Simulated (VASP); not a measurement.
# ScPd (P1) in VASP: single point with PBEsol

Aim: the single point of ScPd with PBEsol.

Everything below comes from runs of VASP 6.6.1. Logs are shortened: lines on timing, memory, paths and dates and some standing lists are left out, and cuts for length are marked.

## (1) The cell of the first run

The typed cell holds 2 atoms: a = 3.283 Å, b = 3.283 Å, c = 3.283 Å, α = 90.00°, β = 90.00°, γ = 90.00°.

## (2) Single point, PBEsol (one atom moved)

Input file INCAR:

```
SYSTEM = ScPd
PREC = Accurate ; ENCUT = 520
EDIFF = 1E-6 ; ISMEAR = 0
SIGMA = 0.1 ; LREAL = .False.
LASPH = .True. ; NELM = 100
ALGO = Normal ; ISIF = 2
LWAVE = .False. ; LCHARG = .False.
GGA = PS ; NBANDS = 18
```

Input file KPOINTS:

```
Automatic mesh
0
Gamma
  12 12 12
  0 0 0
```

Input file POSCAR:

```
ScPd
1.0
    3.2830000000      0.0000000000      0.0000000000
    0.0000000000      3.2830000000      0.0000000000
    0.0000000000      0.0000000000      3.2830000000
Sc Pd
1 1
Direct
    0.5000000000      0.5000000000      0.5000000000
   -0.0403898873      0.0486871764     -0.0263661285
```

Potentials or basis: VASP PAW PBE potentials, release 64 (Sc_sv, Pd).

The run is started by

```console
$ cat potpaw_PBE.64/Sc_sv/POTCAR potpaw_PBE.64/Pd/POTCAR > POTCAR
$ mpirun -np 1 vasp_std > vasp.out
```

OUTCAR:

```text
SYSTEM = ScPd
   PREC = Accurate
   ENCUT = 520
   EDIFF = 1E-6
   ISMEAR = 0
   LREAL = .False.
   LASPH = .True.
   NELM = 100
   ISIF = 2
   GGA = PS

 ion  position               nearest neighbor table
   1  0.500  0.500  0.500-   2 2.62   2 2.73   2 2.79   2 2.82   2 2.89   2 2.92   2 2.97   2 3.06

   2  0.960  0.049  0.974-   1 2.62   1 2.73   1 2.79   1 2.82   1 2.89   1 2.92   1 2.97   1 3.06

  LATTYP: Found a simple cubic cell.
 ALAT       =     3.2830000000

  Lattice vectors:

 A1 = (   3.2830000000,   0.0000000000,   0.0000000000)
 A2 = (   0.0000000000,   3.2830000000,   0.0000000000)
 A3 = (   0.0000000000,   0.0000000000,   3.2830000000)

Analysis of symmetry for initial positions (statically):
=====================================================================
 Subroutine PRICEL returns:
 Original cell was already a primitive cell.

 Routine SETGRP: Setting up the symmetry group for a
 simple cubic supercell.

 Subroutine GETGRP returns: Found  1 space group operations
 (whereof  1 operations were pure point group operations)
 out of a pool of 48 trial point group operations.

The static configuration has the point symmetry C_1 .

Analysis of symmetry for dynamics (positions and initial velocities):
=====================================================================
 Subroutine PRICEL returns:
 Original cell was already a primitive cell.

 Routine SETGRP: Setting up the symmetry group for a
 simple cubic supercell.

 Subroutine GETGRP returns: Found  1 space group operations
 (whereof  1 operations were pure point group operations)
 out of a pool of 48 trial point group operations.

The dynamic configuration has the point symmetry C_1 .

 Subroutine INISYM returns: Found  1 space group operations
 (whereof  1 operations are pure point group operations),
 and found     1 'primitive' translations

----------------------------------------------------------------------------------------

                                     Primitive cell

  volume of cell :      35.3845

  direct lattice vectors                    reciprocal lattice vectors
     3.283000000  0.000000000  0.000000000     0.304599452  0.000000000  0.000000000
     0.000000000  3.283000000  0.000000000     0.000000000  0.304599452  0.000000000
     0.000000000  0.000000000  3.283000000     0.000000000  0.000000000  0.304599452

  length of vectors
     3.283000000  3.283000000  3.283000000     0.304599452  0.304599452  0.304599452

  position of ions in fractional coordinates (direct lattice)
     0.500000000  0.500000000  0.500000000
     0.959610113  0.048687176  0.973633871

  ion indices of the primitive-cell ions
   primitive index   ion index
                 1           1
                 2           2

----------------------------------------------------------------------------------------

 KPOINTS: Automatic mesh

Automatic generation of k-mesh.
 Grid dimensions read from file:
 generate k-points for:   12   12   12

 Generating k-lattice:

  Cartesian coordinates                     Fractional coordinates (reciprocal lattice)
     0.025383288  0.000000000  0.000000000     0.083333333  0.000000000  0.000000000
     0.000000000  0.025383288  0.000000000     0.000000000  0.083333333  0.000000000
     0.000000000  0.000000000  0.025383288     0.000000000  0.000000000  0.083333333

  Length of vectors
     0.025383288  0.025383288  0.025383288

  Shift w.r.t. Gamma in fractional coordinates (k-lattice)
     0.000000000  0.000000000  0.000000000

 Subroutine IBZKPT returns following result:
 ===========================================

 Found    868 irreducible k-points:

 Following reciprocal coordinates:
            Coordinates               Weight
  0.000000  0.000000  0.000000      1.000000
  0.083333  0.000000  0.000000      2.000000
  0.000000  0.083333  0.000000      2.000000
  0.000000  0.000000  0.083333      2.000000
  0.166667  0.000000  0.000000      2.000000
  0.000000  0.166667  0.000000      2.000000
[... 16 lines left out ...]
 -0.083333  0.083333  0.000000      2.000000
 -0.083333  0.000000  0.083333      2.000000
 [... further k-points ...]
   k-points           NKPTS =    868   k-points in BZ     NKDIM =    868   number of bands    NBANDS=     18
   number of dos      NEDOS =    301   number of ions     NIONS =      2
   total plane-waves  NPLWV =  13824
   dimension x,y,z NGX =    24 NGY =   24 NGZ =   24
   dimension x,y,z NGXF=    48 NGYF=   48 NGZF=   48
   ions per type =               1   1
   NGX,Y,Z   is equivalent  to a cutoff of  12.15, 12.15, 12.15 a.u.
   NGXF,Y,Z  is equivalent  to a cutoff of  24.31, 24.31, 24.31 a.u.
 SYSTEM =  ScPd
   PREC   = accura    normal or accurate (medium, high low for compatibility)
   ISTART =      0    job   : 0-new  1-cont  2-samecut
   ICHARG =      2    charge: 1-file 2-atom 10-const
   ISPIN  =      1    spin polarized calculation?
   LNONCOLLINEAR =      F non collinear calculations
   LSORBIT =      F    spin-orbit coupling
   LASPH  =      T    aspherical Exc in radial PAW
   ENCUT  =  520.0 eV  38.22 Ry    6.18 a.u.   6.10  6.10  6.10*2*pi/ulx,y,z
   NELM   =    100;   NELMIN=  2; NELMDL= -5     # of ELM steps
   EDIFF  = 0.1E-05   stopping-criterion for ELM
   LREAL  =      F    real-space projection
   EDIFFG = 0.1E-04   stopping-criterion for IOM
   NSW    =      0    number of steps for IOM
   IBRION =     -1    ionic relax: 0-MD 1-quasi-New 2-CG
   NFREE  =      0    steps in history (QN), initial steepest desc. (CG)
   ISIF   =      2    stress and relaxation
   ISYM   =      2    0-nonsym 1-usesym 2-fastsym
   POTIM  = 0.5000    time-step for ionic-motion
   TEBEG  =    0.0;   TEEND  =   0.0 temperature during run
   PSTRESS=    0.0 pullay stress
   NELECT =      21.0000    total number of electrons
   NUPDOWN=      -1.0000    fix difference up-down
   EMIN   =  10.00;   EMAX   =-10.00  energy-range for DOS
   EFERMI =   0.00;   METHOD = LEGACY
   ISMEAR =     0;   SIGMA  =   0.10  broadening in eV -4-tet -1-fermi 0-gaus
   EFERMI_NEDOS =   21; number of points for ismear=-14 and -15
   IALGO  =     38    algorithm
   IMIX   =      4    mixing-type and parameters
     AMIX     =   0.40;   BMIX     =  1.00
     AMIX_MAG =   1.60;   BMIX_MAG =  1.00
  volume/ion in A,a.u.               =      17.69       119.39
  Fermi-wavevector in a.u.,A,eV,Ry     =   1.375763  2.599816 25.752082  1.892725
  Thomas-Fermi vector in A             =   2.501069
   LORBIT       =      0    0 simple, 1 ext, 2 COOP (PROOUT), +10 PAW based schemes
   GGA     = PS    functional components
   LHFCALC =     F    Hartree Fock is set to
   AEXX    =    0.0000 exact exchange contribution
   IVDW    =     0    specifies the selected vdW correction
   LEPSILON=     F    determine dielectric tensor
   LRPA    =     F    only Hartree local field effects (RPA)
 non-spin polarized calculation
 Gauss-broadening in eV      SIGMA  =   0.10
  energy-cutoff  :      520.00
  volume of cell :       35.38
 maximum number of plane-waves:       976
   NGX = 13   NGY = 13   NGZ = 13

 number of electron      20.9999997 magnetization

 Free energy of the ion-electron system (eV)
  ---------------------------------------------------
  ext. energy  EPLUGINS =         0.00000000
  ---------------------------------------------------
  free energy    TOTEN  =       -14.26739960 eV

  energy without entropy =      -14.26058400  energy(sigma->0) =      -14.26399180

 E-fermi :   7.2998     XC(G=0): -11.8516

 val. band max:        7.2964017623   @ k =   0.3333   0.4167  -0.2500
 cond. band min:       7.3007627674   @ k =   0.4167   0.2500   0.4167
 fundamental gap:      0.0043610051
 Fermi energy:         7.2998417779

 k-point     1 :       0.0000    0.0000    0.0000
  band No.  band energies     occupation
      1     -42.2885      2.00000
      2     -20.9149      2.00000
      3     -20.9104      2.00000
      4     -20.9087      2.00000
      5       0.5099      2.00000
      6       2.5430      2.00000
[... 10 lines left out ...]
     17      15.0564      0.00000
     18      15.1258      0.00000

 k-point     2 :       0.0833    0.0000    0.0000
  band No.  band energies     occupation
      1     -42.2871      2.00000
      2     -20.9271      2.00000
      3     -20.9124      2.00000
      4     -20.9080      2.00000
      5       0.6303      2.00000
      6       2.5884      2.00000
[... 10 lines left out ...]
     17      15.3105      0.00000
     18      15.4298      0.00000

 k-point     3 :       0.0000    0.0833    0.0000
  band No.  band energies     occupation
      1     -42.2871      2.00000
      2     -20.9288      2.00000
      3     -20.9108      2.00000
      4     -20.9078      2.00000
      5       0.6301      2.00000
      6       2.5804      2.00000
[... 10 lines left out ...]
     17      15.3086      0.00000
     18      15.3760      0.00000

 k-point     4 :       0.0000    0.0000    0.0833
  band No.  band energies     occupation
      1     -42.2871      2.00000
      2     -20.9249      2.00000
      3     -20.9132      2.00000
      4     -20.9093      2.00000
      5       0.6305      2.00000
      6       2.6058      2.00000
[... 10 lines left out ...]
     17      15.3787      0.00000
     18      15.4328      0.00000

 k-point     5 :       0.1667    0.0000    0.0000
  band No.  band energies     occupation
      1     -42.2833      2.00000
      2     -20.9684      2.00000
      3     -20.9101      2.00000
      4     -20.9054      2.00000
      5       0.9799      2.00000
      6       2.6948      2.00000
[... 10 lines left out ...]
     17      16.1569      0.00000
     18      16.2414      0.00000

 k-point     6 :       0.0000    0.1667    0.0000
  band No.  band energies     occupation
      1     -42.2833      2.00000
      2     -20.9701      2.00000
      3     -20.9085      2.00000
      4     -20.9053      2.00000
      5       0.9793      2.00000
      6       2.6830      2.00000
[... 307 lines left out ...]
 k-point    21 :       0.0000    0.0833    0.0833
  band No.  band energies     occupation
      1     -42.2857      2.00000
      2     -20.9277      2.00000
      3     -20.9237      2.00000
      4     -20.9093      2.00000
      5       0.7486      2.00000
      6       2.6394      2.00000
[... 10 lines left out ...]
     17      14.9465      0.00000
     18      15.6614      0.00000

 k-point    22 :       0.0833    0.0000    0.0833
  band No.  band energies     occupation
      1     -42.2857      2.00000
      2     -20.9280      2.00000
      3     -20.9217      2.00000
      4     -20.9110      2.00000
      5       0.7484      2.00000
      6       2.6551      2.00000
[... 10 lines left out ...]
     17      14.9309      0.00000
     18      15.7118      0.00000

 k-point    23 :      -0.0833    0.0833    0.0000
  band No.  band energies     occupation
      1     -42.2857      2.00000
      2     -20.9303      2.00000
      3     -20.9231      2.00000
      4     -20.9073      2.00000
      5       0.7480      2.00000
      6       2.6294      2.00000
[... 10 lines left out ...]
     17      14.9758      0.00000
     18      15.6100      0.00000

 k-point    24 :      -0.0833    0.0000    0.0833
  band No.  band energies     occupation
      1     -42.2857      2.00000
      2     -20.9260      2.00000
      3     -20.9237      2.00000
      4     -20.9109      2.00000
      5       0.7487      2.00000
      6       2.6534      2.00000
[... 10 lines left out ...]
     17      14.9215      0.00000
     18      15.7073      0.00000

 [... further k-points ...]
[... 5 lines left out ...]
  --------------------------------------------------------------------------------------
  -------------------------------------------------------------------------------------
  Total        0.0102079     -0.0214217      0.0514661     -0.1866315     -0.1261110      0.1074455
  in kB        0.4622051     -0.9699547      2.3303401     -8.4505072     -5.7101939      4.8650388
  external PRESSURE =       0.6075302 kB  Pullay stress =       0.0000000 kB

 VOLUME and BASIS-vectors are now :
 -----------------------------------------------------------------------------
  energy-cutoff  :      520.00
  volume of cell :       35.38
      direct lattice vectors                 reciprocal lattice vectors
     3.283000000  0.000000000  0.000000000     0.304599452  0.000000000  0.000000000
     0.000000000  3.283000000  0.000000000     0.000000000  0.304599452  0.000000000
     0.000000000  0.000000000  3.283000000     0.000000000  0.000000000  0.304599452

 POSITION                                       TOTAL-FORCE (eV/Angst)
 -----------------------------------------------------------------------------------
      1.64150      1.64150      1.64150        -0.439830      0.524828     -0.291363
      3.15040      0.15984      3.19644         0.439830     -0.524828      0.291363
 -----------------------------------------------------------------------------------
    total drift:                               -0.000025     -0.000203      0.000159

  FREE ENERGIE OF THE ION-ELECTRON SYSTEM (eV)
  ---------------------------------------------------
  free  energy   TOTEN  =       -14.2673995990 eV

  energy  without entropy=      -14.2605839976  energy(sigma->0) =      -14.26399180
```

Run time: 2.3 min. Hardware: 1 thread of Intel Xeon 6975P-C (Granite Rapids), shared host; peak memory 0.63 GiB.

Results:

| Item | Value |
| --- | --- |
| Free energy | -14.2674 eV |
| Pressure | 0.1 GPa |
| Largest force | 0.744 eV/Å |
| Band gap on the k mesh | zero (an odd number of electrons rules out a gap without spin polarisation) |

Forces on the atoms (eV/Å):
```
Sc  -0.440  0.525 -0.291
Pd   0.440 -0.525  0.291
```

Caveat: the cell differs from its parent crystal (one atom moved); the PAW data sets were made with another functional, which shifts forces and pressure a little.
